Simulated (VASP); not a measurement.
# Sr3SnO: how cutoff and mesh change the relaxed cell, part 2 of 2

Aim: test the relaxed volume of Sr3SnO against cutoff and mesh. The starting structure is a measured crystal structure from the Crystallography Open Database. The first relaxation on each setting starts from this cell expanded by 3 % in volume.

VASP 6.6.1.

Results so far: reference 26.52 Å³ an atom; a cutoff of 400 eV 26.11 Å³ an atom; a 3×3×3 mesh 26.44 Å³ an atom.

### Step 5. Relaxation with a cutoff of 680 eV

Level of this step: PBEsol; plane waves and PAW (Sn_d, Sr_sv, O) (VASP).

Against step 2 the input has ENCUT = 680. This run starts from the cell of an earlier relaxation, which isn't shown; the restart sets up the plane waves anew.

INCAR

```
SYSTEM = Sr3SnO
PREC = Accurate
ENCUT = 680
EDIFF = 1E-06
NELM = 100
ISMEAR = 1
SIGMA = 0.15
LREAL = .FALSE.
ALGO = Normal
GGA = PS
NBANDS = 31
LORBIT = 11
LWAVE = .FALSE.
LCHARG = .FALSE.
KPAR = 8
IBRION = 2
NSW = 50
ISIF = 3
EDIFFG = -0.006
```

POSCAR

```
Sr3SnO
1.0
    5.0985994088      0.0000000000      0.0000000000
    0.0000000000      5.0985994088      0.0000000000
    0.0000000000      0.0000000000      5.0985994088
Sn Sr O
1 3 1
Direct
    0.0000000000      0.0000000000      0.0000000000
    0.5000000000      0.5000000000      0.0000000000
    0.5000000000      0.0000000000      0.5000000000
    0.0000000000      0.5000000000      0.5000000000
    0.5000000000      0.5000000000      0.5000000000
```

KPOINTS

```
Automatic mesh
0
Gamma
6 6 6
0 0 0
```

Potentials, in the order of the species: Sn_d, Sr_sv and O (PBE family, release 64).

Command:

```sh
> mpirun -np 8 vasp_std
```

Log:

```text
[... set-up lines as in an earlier step ...]
 entering main loop
       N       E                     dE             d eps       ncg     rms          rms(c)
DAV:   1     0.562707443962E+03    0.56271E+03   -0.27497E+04  1261   0.209E+03
DAV:   2     0.480329004325E+02   -0.51467E+03   -0.49199E+03  1339   0.543E+02
DAV:   3    -0.206049962209E+02   -0.68638E+02   -0.67283E+02  1720   0.166E+02
DAV:   4    -0.251079274994E+02   -0.45029E+01   -0.44744E+01  1763   0.368E+01
[...]
DAV:  12    -0.228285917076E+02   -0.14772E-04   -0.15457E-04  1902   0.568E-02    0.194E-02
DAV:  13    -0.228285904133E+02    0.12943E-05   -0.10438E-05  1407   0.133E-02    0.963E-03
DAV:  14    -0.228285903393E+02    0.74006E-07   -0.63802E-07   952   0.486E-03
   1 F= -.22828590E+02 E0= -.22828666E+02  d E =-.228286E+02
[...]
reached required accuracy - stopping structural energy minimisation
```

It took 38 s on 8 MPI ranks of Intel Xeon Platinum 8259CL at 2.50GHz (Skylake/Cascade Lake), shared host; peak memory 3.2 GiB; 4 min of CPU time.

Parts of OUTCAR (step 5):

```text
  Total       -0.0014916     -0.0014916     -0.0014916     -0.0000000     -0.0000000      0.0000000
  in kB       -0.0180308     -0.0180308     -0.0180308     -0.0000000     -0.0000000      0.0000000
  external PRESSURE =      -0.0180308 kB  Pullay stress =       0.0000000 kB

 POSITION                                       TOTAL-FORCE (eV/Angst)
 -----------------------------------------------------------------------------------
      0.00000      0.00000      0.00000         0.000000      0.000000      0.000000
      2.54930      2.54930      0.00000         0.000000      0.000000      0.000000
      2.54930      0.00000      2.54930         0.000000      0.000000      0.000000
      0.00000      2.54930      2.54930         0.000000      0.000000      0.000000
      2.54930      2.54930      2.54930         0.000000      0.000000      0.000000
 -----------------------------------------------------------------------------------
    total drift:                                0.000000     -0.000000     -0.000000

  FREE ENERGIE OF THE ION-ELECTRON SYSTEM (eV)
  ---------------------------------------------------
  free  energy   TOTEN  =       -22.8285903393 eV

  energy  without entropy=      -22.8288169840  energy(sigma->0) =      -22.82866589

[... 2 parts as in an earlier step ...]

[... 2 further parts left out ...]
[key lines of the parts left out:]
E-fermi :   4.3448
```

With a cutoff of 680 eV the cell ends at 26.508 Å³ an atom, -0.03 % from the reference.

### Step 6. Relaxation with an 8×8×8 mesh

Against step 2 the input has an 8×8×8 mesh. This run starts from the cell of an earlier relaxation, which isn't shown; the restart sets up the plane waves anew.

Edit INCAR of step 5 so:

```diff
@@ -2,3 +2,3 @@
 PREC = Accurate
-ENCUT = 680
+ENCUT = 520
 EDIFF = 1E-06
```

Edit POSCAR of step 5 so:

```diff
@@ -2,5 +2,5 @@
 1.0
-    5.0985994088      0.0000000000      0.0000000000
-    0.0000000000      5.0985994088      0.0000000000
-    0.0000000000      0.0000000000      5.0985994088
+    5.0998016530      0.0000000000      0.0000000000
+    0.0000000000      5.0998016530      0.0000000000
+    0.0000000000      0.0000000000      5.0998016530
 Sn Sr O
```

KPOINTS

```
Automatic mesh
0
Gamma
8 8 8
0 0 0
```

Command:

```sh
> mpirun -np 8 vasp_std
```

Log:

```text
[... set-up lines as in an earlier step ...]
 entering main loop
       N       E                     dE             d eps       ncg     rms          rms(c)
DAV:   1     0.487518437532E+03    0.48752E+03   -0.24077E+04  2185   0.173E+03
DAV:   2     0.389162679706E+02   -0.44860E+03   -0.43108E+03  2307   0.470E+02
DAV:   3    -0.213961745029E+02   -0.60312E+02   -0.59401E+02  3129   0.151E+02
DAV:   4    -0.252442256148E+02   -0.38481E+01   -0.38285E+01  3034   0.323E+01
[...]
DAV:  11    -0.228309495452E+02    0.86958E-04   -0.81279E-04  2837   0.117E-01    0.403E-02
DAV:  12    -0.228309628178E+02   -0.13273E-04   -0.10636E-04  3283   0.536E-02    0.142E-02
DAV:  13    -0.228309627368E+02    0.81031E-07   -0.47573E-06  2607   0.101E-02
   1 F= -.22830963E+02 E0= -.22830979E+02  d E =-.228310E+02
[...]
reached required accuracy - stopping structural energy minimisation
```

It took 36 s on 8 MPI ranks; peak memory 2.8 GiB.

Parts of OUTCAR (step 6):

```text
  Total       -0.0025410     -0.0025410     -0.0025410     -0.0000000     -0.0000000      0.0000000
  in kB       -0.0306940     -0.0306940     -0.0306940     -0.0000000     -0.0000000      0.0000000
  external PRESSURE =      -0.0306940 kB  Pullay stress =       0.0000000 kB

 POSITION                                       TOTAL-FORCE (eV/Angst)
 -----------------------------------------------------------------------------------
      0.00000      0.00000      0.00000         0.000000      0.000000      0.000000
      2.54990      2.54990      0.00000         0.000000      0.000000      0.000000
      2.54990      0.00000      2.54990         0.000000      0.000000      0.000000
      0.00000      2.54990      2.54990         0.000000      0.000000      0.000000
      2.54990      2.54990      2.54990         0.000000      0.000000      0.000000
 -----------------------------------------------------------------------------------
    total drift:                                0.000000      0.000000     -0.000000

  FREE ENERGIE OF THE ION-ELECTRON SYSTEM (eV)
  ---------------------------------------------------
  free  energy   TOTEN  =       -22.8309627368 eV

  energy  without entropy=      -22.8310119456  energy(sigma->0) =      -22.83097914

[... 1 part as in an earlier step ...]

[... 3 further parts left out ...]
[key lines of the parts left out:]
E-fermi :   4.2711
```

With an 8×8×8 mesh the cell ends at 26.527 Å³ an atom, +0.04 % from the reference.

### Step 7. Comparison

```csv
run,volume (Å³/atom),change (%),pressure left (GPa),core minutes
reference,26.516,-,0.0,9.39
a cutoff of 400 eV,26.11,-1.53,0.0,9.2
a 3×3×3 mesh,26.441,-0.28,-0.01,2.43
a cutoff of 680 eV,26.508,-0.03,0.0,16.9
an 8×8×8 mesh,26.527,0.04,0.0,15.2
```

Core minutes are wall time times ranks, summed over the relaxations behind a row (those for a bulk modulus apart), on shared hosts.

### Step 8. Results

```
volume of the reference                          : 26.52 Å³/atom
volume against the reference, a cutoff of 400 eV : -1.53 %
volume against the reference, a 3×3×3 mesh       : -0.28 %
volume against the reference, a cutoff of 680 eV : -0.03 %
volume against the reference, an 8×8×8 mesh      : +0.04 %
```

What this shows: The volume moves most with a cutoff of 400 eV: -1.53 % against the reference (520 eV, 6×6×6 mesh). On finer settings it changes by -0.03 % with a cutoff of 680 eV and +0.04 % with an 8×8×8 mesh. A cell that shrinks at the lower cutoff is the usual mark of Pulay stress, the error that a plane-wave basis makes when it is kept while the volume changes. Further runs on this material are not shown.

[Lines on the potential files, build, host, timing and source positions are cut from VASP's logs without a mark.]

[Logs are printed without paths, hosts, clocks, repeated set-up lines and the standing remarks that a program may print on its own settings, such as how far it seeks lower states.]

[Hosts, paths, dates, database ids (printed as entryN), source tags and the programs' standing remarks are cut or masked in the printed files.]
